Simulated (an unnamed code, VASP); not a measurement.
# Zn23Sb8N24 (V_Zn hop (3.1 A)): VASP beside the unnamed code, part 2 of 3

Wanted: the spread between two codes on one cell, functional and k mesh. The cell is taken from a series of runs on this material, whose earlier steps may have relaxed, scaled, displaced or heated it; both programs get it as it stands.

VASP 6.6.1 and the unnamed code.

So far. Step 2 (VASP: single point, PBEsol, pair 1): The run ends at a pressure of 0.74 GPa, with forces up to 0.28 eV/Å.

## (5) VASP: single point, PBEsol, pair 2

Level of this step: PBEsol; plane waves and PAW (Zn, Sb, N) (VASP).

With cell and atoms fixed, the geometry can't cause a difference; cores, projectors, grids and the points listed under the comparison can.

The input, INCAR:

```
SYSTEM = Zn23Sb8N24
PREC = Accurate
ENCUT = 520
EDIFF = 1E-06
NELM = 120
ISMEAR = -1
SIGMA = 0.01
LREAL = Auto
ALGO = Normal
GGA = PS
NBANDS = 256
LORBIT = 11
LWAVE = .FALSE.
LCHARG = .FALSE.
ISIF = 2
ISYM = 0
LASPH = .TRUE.
GGA_COMPAT = .FALSE.
KPAR = 4
```

The input, POSCAR:

```
Zn23Sb8N24
1.0
    6.7597142595     -6.5343393903      0.0061254106
    6.7597142595      6.5343393903      0.0061254106
   -6.3963793386      0.0000000000      9.0406543823
Zn Sb N
23 8 24
Direct
    0.1790764306      0.1730410489      0.4388479176
    0.3440020727      0.1191776829      0.2375095666
    0.1202612007      0.3401327633      0.2352446640
    0.1779850924      0.1787443345      0.9367736594
    0.3393901120      0.1244226935      0.7387570663
    0.1136082631      0.3436625198      0.7358476070
    0.1689474645      0.6762433041      0.4300767956
    0.3436670905      0.6232469251      0.2426408670
    0.1235917894      0.8439569027      0.2377898640
    0.1751367317      0.6774614671      0.9376678147
    0.3437105762      0.6215540055      0.7431491132
    0.1186465069      0.8414938321      0.7350827629
    0.6782453548      0.1751510044      0.4418979479
    0.8410879815      0.1155865794      0.2395715660
    0.6254516813      0.3373308468      0.2432396459
    0.6768534792      0.1803681931      0.9415855202
    0.8431006115      0.1244337765      0.7439708159
    0.6222401092      0.3441736717      0.7449421898
    0.6829441639      0.6808375632      0.4453311534
    0.6312265339      0.8353800520      0.2486678164
    0.6792361980      0.6776675216      0.9451300865
    0.8390285672      0.6266597620      0.7468833427
    0.6177184194      0.8446275249      0.7413189616
    0.4692316858      0.4693513894      0.4999742469
    0.4671467060      0.4724860004      0.0029389516
    0.4710328979      0.9728710906      0.5051255123
    0.4664440173      0.9692005205      0.9995933780
    0.9806483666      0.4664999307      0.4996375512
    0.9726358536      0.4707023761      0.0055733611
    0.9731971045      0.9624942899      0.4962023479
    0.9712025350      0.9705893866      0.0001306764
    0.0280017306      0.2865483663      0.3438509909
    0.2981600410      0.0289796185      0.3501701856
    0.1542714093      0.1500673564      0.0918210408
    0.0276394851      0.2951086318      0.8497931978
    0.2919433023      0.0267063047      0.8468623875
    0.1480222957      0.1552110401      0.5940305931
    0.0411529760      0.8047537443      0.3538374664
    0.2911101996      0.5255275931      0.3493024486
    0.1546478193      0.6520635215      0.0945080504
    0.0259758553      0.7933449494      0.8465210991
    0.2874153474      0.5259593237      0.8463837017
    0.1571072710      0.6517501058      0.5931957847
    0.5281834522      0.2915127864      0.3517678635
    0.7929462668      0.0270155227      0.3520625631
    0.6511784388      0.1497103461      0.0944796404
    0.5261132784      0.2947136411      0.8521181819
    0.7918746522      0.0290756730      0.8517436625
    0.6533014494      0.1550533411      0.5986400101
    0.5313097878      0.7939060135      0.3582685686
    0.7895233287      0.5208074580      0.3687383312
    0.6345880349      0.6565724712      0.0883127681
    0.5278762150      0.7930162119      0.8512371059
    0.7947591507      0.5301306096      0.8553742655
    0.6503292828      0.6528036268      0.5977067134
```

The input, KPOINTS:

```
Points of the shifted mesh
8
Reciprocal
 0.2500000000  0.2500000000  0.2500000000 1
 0.2500000000  0.2500000000  0.7500000000 1
 0.2500000000  0.7500000000  0.2500000000 1
 0.2500000000  0.7500000000  0.7500000000 1
 0.7500000000  0.2500000000  0.2500000000 1
 0.7500000000  0.2500000000  0.7500000000 1
 0.7500000000  0.7500000000  0.2500000000 1
 0.7500000000  0.7500000000  0.7500000000 1
```

The projector-augmented-wave data sets are Zn, Sb and N (PBE family, release 64).

On the command line:

```sh
> mpirun -np 8 vasp_std
```

The program printed:

```text
[banner, memory and clock lines left out]
running    8 mpi-ranks, on    1 nodes
[...]
[... a notice as in an earlier step ...]

 [... a notice as in an earlier step ...]

 LDA part: xc-table for (Slater+PW92), standard interpolation
 POSCAR, INCAR and KPOINTS ok, starting setup
[...]
entering main loop
       N       E                     dE             d eps       ncg     rms          rms(c)
DAV:   1     0.501603573487E+04    0.50160E+04   -0.18567E+05  4096   0.215E+03
DAV:   2     0.872301767504E+03   -0.41437E+04   -0.39977E+04  4096   0.569E+02
DAV:   3    -0.165490932000E+03   -0.10378E+04   -0.97288E+03  4368   0.235E+02
DAV:   4    -0.319206801012E+03   -0.15372E+03   -0.15008E+03  4608   0.907E+01
[...]
DAV:  20    -0.272370849021E+03   -0.40054E-05   -0.61258E-05  4976   0.245E-02    0.214E-02
DAV:  21    -0.272370846671E+03    0.23497E-05   -0.24179E-05  4416   0.141E-02    0.654E-03
DAV:  22    -0.272370847386E+03   -0.71523E-06   -0.39998E-06  2496   0.109E-02
   1 F= -.27237085E+03 E0= -.27236896E+03  d E =-.377342E-02
```

Hardware: 8 MPI ranks of AMD EPYC 9R45 (Zen 5), shared host.

From OUTCAR (step 5):

```text
  Total        6.0822427      4.4904123      5.7567016     -0.7753186      2.3539397      0.9342134
  in kB       12.1937165      9.0024054     11.5410697     -1.5543634      4.7191923      1.8729165
  external PRESSURE =      10.9123972 kB  Pullay stress =       0.0000000 kB

 POSITION                                       TOTAL-FORCE (eV/Angst)
 -----------------------------------------------------------------------------------
     -0.42682     -0.03944      3.96963         0.045051      0.038646     -0.012499
      1.61176     -1.46908      2.15008        -0.013502     -0.065813      0.012815
      1.60742      1.43672      2.12959        -0.018596      0.070410     -0.003434
     -3.58057      0.00496      8.47123         0.028438      0.019382      0.012127
     -1.59013     -1.40467      6.68169         0.003774     -0.049516      0.044552
     -1.61574      1.50325      6.65534        -0.041156      0.053159      0.031626
      2.96231      3.31484      3.89335         0.001729     -0.061059     -0.013633
      4.98404      1.82687      2.19955        -0.051520     -0.063853      0.034264
      5.01936      4.70711      2.15570        -0.006130      0.020123     -0.025947
     -0.23436      3.28236      8.48235         0.044190      0.017947      0.006640
      1.77145      1.81552      6.72447        -0.004554     -0.053301      0.035590
      1.78841      4.72333      6.65151        -0.006837      0.081848      0.034315
      2.94217     -3.28739      4.00027         0.060986      0.018991     -0.007731
      4.93446     -4.74067      2.17174         0.004011     -0.041864      0.010030
[...]
-----------------------------------------------------------------------------------
    total drift:                               -0.012708      0.001264     -0.002091

  FREE ENERGIE OF THE ION-ELECTRON SYSTEM (eV)
  ---------------------------------------------------
  free  energy   TOTEN  =      -272.3708473864 eV

  energy  without entropy=     -272.3670739681  energy(sigma->0) =     -272.36896068

[... 2 parts as in an earlier step ...]

[... 1 further part left out ...]
[key lines of the parts left out:]
E-fermi :   3.3063
```

The run ends at a pressure of 1.09 GPa, with forces up to 0.35 eV/Å.

## (6) the unnamed code: single point, PBEsol, pair 2

The same cell, functional, mesh and smearing now go to the unnamed code.

The cell is taken from a series of runs on this material, whose earlier steps may have relaxed, scaled, displaced or heated it; both programs get it as it stands.

The input, input.yaml:

```yaml
crystal:
  lattice:
    - [6.75971426, -6.53433939, 0.00612541]
    - [6.75971426, 6.53433939, 0.00612541]
    - [-6.39637934, 0.0, 9.04065438]
  atoms:
    - { symbol: Zn, position: [0.17907643, 0.17304105, 0.43884792] }
    - { symbol: Zn, position: [0.34400207, 0.11917768, 0.23750957] }
    - { symbol: Zn, position: [0.1202612, 0.34013276, 0.23524466] }
    - { symbol: Sb, position: [0.46923169, 0.46935139, 0.49997425] }
    - { symbol: "N", position: [0.02800173, 0.28654837, 0.34385099] }
    - { symbol: "N", position: [0.29816004, 0.02897962, 0.35017019] }
    - { symbol: "N", position: [0.15427141, 0.15006736, 0.09182104] }
    - { symbol: Zn, position: [0.17798509, 0.17874433, 0.93677366] }
    - { symbol: Zn, position: [0.33939011, 0.12442269, 0.73875707] }
    - { symbol: Zn, position: [0.11360826, 0.34366252, 0.73584761] }
    - { symbol: Sb, position: [0.46714671, 0.472486, 1.00293895] }
    - { symbol: "N", position: [0.02763949, 0.29510863, 0.8497932] }
    - { symbol: "N", position: [0.2919433, 0.0267063, 0.84686239] }
    - { symbol: "N", position: [0.1480223, 0.15521104, 0.59403059] }
    - { symbol: Zn, position: [0.16894746, 0.6762433, 0.4300768] }
    - { symbol: Zn, position: [0.34366709, 0.62324693, 0.24264087] }
    - { symbol: Zn, position: [0.12359179, 0.8439569, 0.23778986] }
    - { symbol: Sb, position: [0.4710329, 0.97287109, 0.50512551] }
    - { symbol: "N", position: [0.04115298, 0.80475374, 0.35383747] }
    - { symbol: "N", position: [0.2911102, 0.52552759, 0.34930245] }
    - { symbol: "N", position: [0.15464782, 0.65206352, 0.09450805] }
    - { symbol: Zn, position: [0.17513673, 0.67746147, 0.93766781] }
    - { symbol: Zn, position: [0.34371058, 0.62155401, 0.74314911] }
    - { symbol: Zn, position: [0.11864651, 0.84149383, 0.73508276] }
    - { symbol: Sb, position: [0.46644402, 0.96920052, 0.99959338] }
    - { symbol: "N", position: [0.02597586, 0.79334495, 0.8465211] }
    - { symbol: "N", position: [0.28741535, 0.52595932, 0.8463837] }
    - { symbol: "N", position: [0.15710727, 0.65175011, 0.59319578] }
    - { symbol: Zn, position: [0.67824535, 0.175151, 0.44189795] }
    - { symbol: Zn, position: [0.84108798, 0.11558658, 0.23957157] }
    - { symbol: Zn, position: [0.62545168, 0.33733085, 0.24323965] }
    - { symbol: Sb, position: [0.98064837, 0.46649993, 0.49963755] }
    - { symbol: "N", position: [0.52818345, 0.29151279, 0.35176786] }
    - { symbol: "N", position: [0.79294627, 0.02701552, 0.35206256] }
    - { symbol: "N", position: [0.65117844, 0.14971035, 0.09447964] }
    - { symbol: Zn, position: [0.67685348, 0.18036819, 0.94158552] }
    - { symbol: Zn, position: [0.84310061, 0.12443378, 0.74397082] }
    - { symbol: Zn, position: [0.62224011, 0.34417367, 0.74494219] }
    - { symbol: Sb, position: [0.97263585, 0.47070238, 1.00557336] }
    - { symbol: "N", position: [0.52611328, 0.29471364, 0.85211818] }
    - { symbol: "N", position: [0.79187465, 0.02907567, 0.85174366] }
    - { symbol: "N", position: [0.65330145, 0.15505334, 0.59864001] }
    - { symbol: Zn, position: [0.68294416, 0.68083756, 0.44533115] }
    - { symbol: Zn, position: [0.63122653, 0.83538005, 0.24866782] }
    - { symbol: Sb, position: [0.9731971, 0.96249429, 0.49620235] }
    - { symbol: "N", position: [0.53130979, 0.79390601, 0.35826857] }
    - { symbol: "N", position: [0.78952333, 0.52080746, 0.36873833] }
    - { symbol: "N", position: [0.63458803, 0.65657247, 0.08831277] }
    - { symbol: Zn, position: [0.6792362, 0.67766752, 0.94513009] }
    - { symbol: Zn, position: [0.83902857, 0.62665976, 0.74688334] }
    - { symbol: Zn, position: [0.61771842, 0.84462752, 0.74131896] }
    - { symbol: Sb, position: [0.97120253, 0.97058939, 1.00013068] }
    - { symbol: "N", position: [0.52787621, 0.79301621, 0.85123711] }
    - { symbol: "N", position: [0.79475915, 0.53013061, 0.85537427] }
    - { symbol: "N", position: [0.65032928, 0.65280363, 0.59770671] }
basis:
  ecutwfc: 420
  xc_grid: 2
hamiltonian:
  xc: pbesol
kpoints:
  mp_grid: { grid: [2, 2, 2], shift: [0.5, 0.5, 0.5] }
scf:
  occupations: { method: fermi_dirac, width: 0.01 }
  max_iter: 150
output:
  forces: true
  eigenvalues: true
checkpoint:
  write: "../q0.end.mesh.run"
  compress: false
  write_wavefunctions: false
  write_every: 100000
```

On the command line:

```sh
> dft run input.yaml --threads 32 --pin off --max-ram 84787MiB --backend cuda --events-out ev --progress --plain --runs-dir out --max-vram 78GiB
```

The program printed:

```text
[...]
Crystal: 55 atoms, lattice volume = 799.168 Å³
Basis set: ecut = 420 eV, 15649 PW (Γ), exchange–correlation on 128×128×150 points (8 copies of the dense FFT grid, shifted against one another)
Bands: 313, of which v1, the nominal top of the filled ones, is band 258 counted from 1 (257 counted from 0)
[...]
SCF iter   8: F=—  HF=-135802.026317 eV  |F-HF|=—  |Δ(HF+E_count)|=   3.34e-3  Δρ=3.15e-4  dr2=1.41e-3  ethr=8.98e-7  ⟨swp⟩=1.0  Hψ=1064  notcnv=0  defer=132
SCF iter   9: F=—  HF=-135802.026326 eV  |F-HF|=—  |Δ(HF+E_count)|=   8.79e-6  Δρ=2.68e-4  dr2=9.41e-4  ethr=2.73e-7  ⟨swp⟩=2.5  Hψ=1512  notcnv=0  defer=132
[...]
SCF 1 converged in 15 iterations: F = -135802.027647 eV  dr2 = 6.03e-8
[...]
SCF converged after 15 iterations
[...]
```

Run time: 1.7 s. Hardware: 1 × NVIDIA GB200 (shared by up to 2 runs) with 32 threads of Arm Neoverse V2, shared host; peak memory 1.2 GiB.

## (7) Comparison

What differs besides the data sets and the points named for the pairs above, as far as they apply: the data sets hold 516 valence electrons in the unnamed code (on its default PAW (the set named soft_2) files) and 436 in VASP. Total energies have different zeros and are not compared.

The two programs side by side:

```csv
quantity,unnamed code,VASP,difference
gap on the k mesh (eV),0.057,0.056,+0.001
```

Forces on 8 of the 55 atoms, those with the largest forces and the largest differences (eV/Å; atoms numbered as in POSCAR):

```csv
atom,"unnamed code x, y, z","VASP x, y, z"
Sb25,"0.077, 0.017, -0.052","-0.078, 0.021, -0.012"
Sb28,"-0.160, -0.047, 0.106","-0.256, -0.095, 0.213"
Sb30,"-0.062, 0.137, 0.076","-0.165, 0.195, 0.198"
N39,"0.198, 0.011, -0.023","0.220, 0.019, -0.054"
N43,"-0.219, -0.003, -0.055","-0.161, -0.002, -0.049"
N49,"-0.232, 0.017, -0.029","-0.194, 0.017, -0.029"
N51,"0.188, 0.069, 0.008","0.237, 0.117, -0.071"
N55,"-0.185, 0.077, -0.092","-0.141, 0.078, -0.090"
```

The forces differ by 38 meV/Å r.m.s., which is 49.0 % of the r.m.s. force of 0.078 eV/Å (both taken over all components). A gap on the mesh is an upper bound, since the band edges may lie between its points.

## (8) VASP: single point, PBEsol, pair 3

With cell and atoms fixed, the geometry can't cause a difference; cores, projectors, grids and the points listed under the comparison can.

Changes to INCAR since step 5:

```diff
@@ -5,3 +5,3 @@
 NELM = 120
-ISMEAR = -1
+ISMEAR = 0
 SIGMA = 0.01
@@ -10,3 +10,4 @@
 GGA = PS
-NBANDS = 256
+NELECT = 438
+NBANDS = 264
 LORBIT = 11
@@ -18,2 +19,3 @@
 GGA_COMPAT = .FALSE.
+EFERMI = MIDGAP
 KPAR = 4
```

The input, POSCAR:

```
Zn23Sb8N24
1.0
    6.7597142595     -6.5343393903      0.0061254106
    6.7597142595      6.5343393903      0.0061254106
   -6.3963793386      0.0000000000      9.0406543823
Zn Sb N
23 8 24
Direct
    0.1826885898      0.1826788687      0.4456139339
    0.3408754276      0.1208943268      0.2416769190
    0.1209569674      0.3411566703      0.2417572409
    0.1776446947      0.1779689339      0.9393230529
    0.3447371872      0.1225686870      0.7409765158
    0.1221774658      0.3453822672      0.7407768989
    0.1772559436      0.6778404882      0.4383556243
    0.3515910648      0.6231158217      0.2472018488
    0.1251898068      0.8416159382      0.2418095894
    0.1779907610      0.6785471010      0.9422669015
    0.3427319535      0.6213188491      0.7385512990
    0.1203261550      0.8422014091      0.7394097719
    0.6775466477      0.1773678545      0.4382194320
    0.8415457579      0.1253844473      0.2416541748
    0.6230147388      0.3517052513      0.2472715730
    0.6782574178      0.1783968853      0.9420720768
    0.8420972372      0.1203905520      0.7391455418
    0.6208777778      0.3428238362      0.7382660937
    0.8403425834      0.6240656407      0.2451512719
    0.6240455252      0.8405357546      0.2450621293
    0.6792564215      0.6795768950      0.9376108506
    0.8368527029      0.6220394526      0.7331119377
    0.6217019205      0.8371922808      0.7329823628
    0.4731678361      0.4733727317      0.5016687389
    0.4741356230      0.4744054915      0.0034518057
    0.4729498554      0.9650811596      0.4962732295
    0.4691594015      0.9702627569      0.0011861123
    0.9652527706      0.4728820744      0.4963575734
    0.9698100365      0.4691321628      0.0009870836
    0.9717758097      0.9720700879      0.5029606934
    0.9690234995      0.9694090883      0.9998327069
    0.0311286232      0.2911524446      0.3522815055
    0.2910792357      0.0310216186      0.3522939873
    0.1513412096      0.1515530961      0.0934131378
    0.0284949696      0.2935339324      0.8490459644
    0.2932539499      0.0286984491      0.8492072151
    0.1542635274      0.1546226661      0.5976194358
    0.0282305785      0.7958003165      0.3507724299
    0.2912333144      0.5264558112      0.3481704977
    0.1529014796      0.6495142902      0.0955825720
    0.0281480731      0.7928880535      0.8498519395
    0.2952327447      0.5306051592      0.8512963820
    0.1528609439      0.6539411419      0.5943560343
    0.5261063692      0.2914192922      0.3481176103
    0.7956460777      0.0285056073      0.3506671773
    0.6494996348      0.1533074226      0.0955260521
    0.5300405194      0.2954894423      0.8510802414
    0.7926307321      0.0284871917      0.8497275477
    0.6537503080      0.1529569768      0.5942487798
    0.5165845668      0.7986122141      0.3394638143
    0.7986381829      0.5166277531      0.3396888423
    0.6555880282      0.6556278508      0.0938515951
    0.5280094236      0.7955408281      0.8492658550
    0.7951102866      0.5281860211      0.8491981115
    0.6501112096      0.6503511295      0.5888505195
```

KPOINTS is that of step 5.

On the command line:

```sh
> mpirun -np 8 vasp_std
```

The program printed:

```text
[... set-up lines as in an earlier step ...]
 entering main loop
       N       E                     dE             d eps       ncg     rms          rms(c)
DAV:   1     0.498707710759E+04    0.49871E+04   -0.18534E+05  4224   0.209E+03
DAV:   2     0.872558657420E+03   -0.41145E+04   -0.39472E+04  4224   0.552E+02
DAV:   3    -0.165152640575E+03   -0.10377E+04   -0.96706E+03  4520   0.230E+02
DAV:   4    -0.315244168399E+03   -0.15009E+03   -0.14676E+03  4792   0.888E+01
DAV:   5    -0.321160291110E+03   -0.59161E+01   -0.58741E+01  4672   0.185E+01BRMIX: very serious problems
 the old and the new charge density differ
 old charge density:   436.00000 new  437.99999
BRMIX: very serious problems
 the old and the new charge density differ
 old charge density:   436.00000 new  437.99999
BRMIX: very serious problems
 the old and the new charge density differ
 old charge density:   436.00000 new  437.99999
BRMIX: very serious problems
 the old and the new charge density differ
 old charge density:   436.00000 new  437.99999
    0.540E+01
DAV:   6    -0.259116471676E+03    0.62044E+02   -0.18956E+02  6984   0.903E+01    0.289E+01
DAV:   7    -0.267316178990E+03   -0.81997E+01   -0.94293E+01  4456   0.236E+01    0.191E+01
DAV:   8    -0.266929316547E+03    0.38686E+00   -0.27256E+01  6440   0.175E+01    0.957E+00
DAV:   9    -0.265247369359E+03    0.16819E+01   -0.61656E+00  5576   0.116E+01    0.271E+00
[...]
DAV:  17    -0.265316571110E+03    0.58615E-05   -0.32811E-05  5728   0.372E-02    0.168E-02
DAV:  18    -0.265316568931E+03    0.21791E-05   -0.11318E-05  5208   0.155E-02    0.871E-03
DAV:  19    -0.265316568593E+03    0.33853E-06   -0.28941E-06  2816   0.660E-03
   1 F= -.26531657E+03 E0= -.26531657E+03  d E =0.000000E+00
```

Parts of OUTCAR (step 8):

```text
  Total       18.3292936     22.4984056     18.8274363     -0.0154972      0.0235461     -0.6135067
  in kB       36.7466772     45.1049379     37.7453567     -0.0310688      0.0472054     -1.2299619
  external PRESSURE =      39.8656572 kB  Pullay stress =       0.0000000 kB

 POSITION                                       TOTAL-FORCE (eV/Angst)
 -----------------------------------------------------------------------------------
     -0.38054     -0.00006      4.03088         0.041654      0.000234     -0.006757
      1.57557     -1.43743      2.18775        -0.000644     -0.067442      0.001511
      1.57739      1.43886      2.18847        -0.004355      0.069789     -0.001735
     -3.60442      0.00212      8.49427         0.051967     -0.000175     -0.003359
     -1.58071     -1.45172      6.70178        -0.003149     -0.068924      0.031712
     -1.57772      1.45850      6.69997        -0.012964      0.064655      0.030995
      2.97632      3.27099      3.96826         0.041919      0.002115     -0.006861
      5.00754      1.77423      2.24084        -0.012438     -0.057918      0.012358
      4.98862      4.68137      2.19204        -0.005693      0.056668      0.021508
     -0.23715      3.27081      8.52396         0.055798     -0.001028     -0.013364
      1.79265      1.82038      6.68289        -0.007624     -0.066161      0.023338
      1.77687      4.71698      6.69064        -0.001217      0.076260      0.025023
      2.97596     -3.26834      3.96703         0.044224      0.001057     -0.008938
      4.99046     -4.67964      2.19063        -0.003780     -0.059500      0.025124
[...]
-----------------------------------------------------------------------------------
    total drift:                               -0.012655      0.004742      0.021012

  FREE ENERGIE OF THE ION-ELECTRON SYSTEM (eV)
  ---------------------------------------------------
  free  energy   TOTEN  =      -265.3165685926 eV

  energy  without entropy=     -265.3165685926  energy(sigma->0) =     -265.31656859

[... 1 part as in an earlier step ...]

[... 2 further parts left out ...]
[key lines of the parts left out:]
E-fermi :   4.4107
```

The run ends at a pressure of 3.99 GPa, with forces up to 0.18 eV/Å.

[end of part 2 of 3]

[Lines on the potential files, build, host, timing and source positions are cut from VASP's logs without a mark.]

[Logs are printed without paths, hosts, clocks, repeated set-up lines and the standing remarks that a program may print on its own settings, such as how far it seeks lower states.]

[Hosts, paths, dates, database ids (printed as entryN), source tags and the programs' standing remarks are cut or masked in the printed files.]

[VASP runs that did not converge can be left out without a line of their own.]
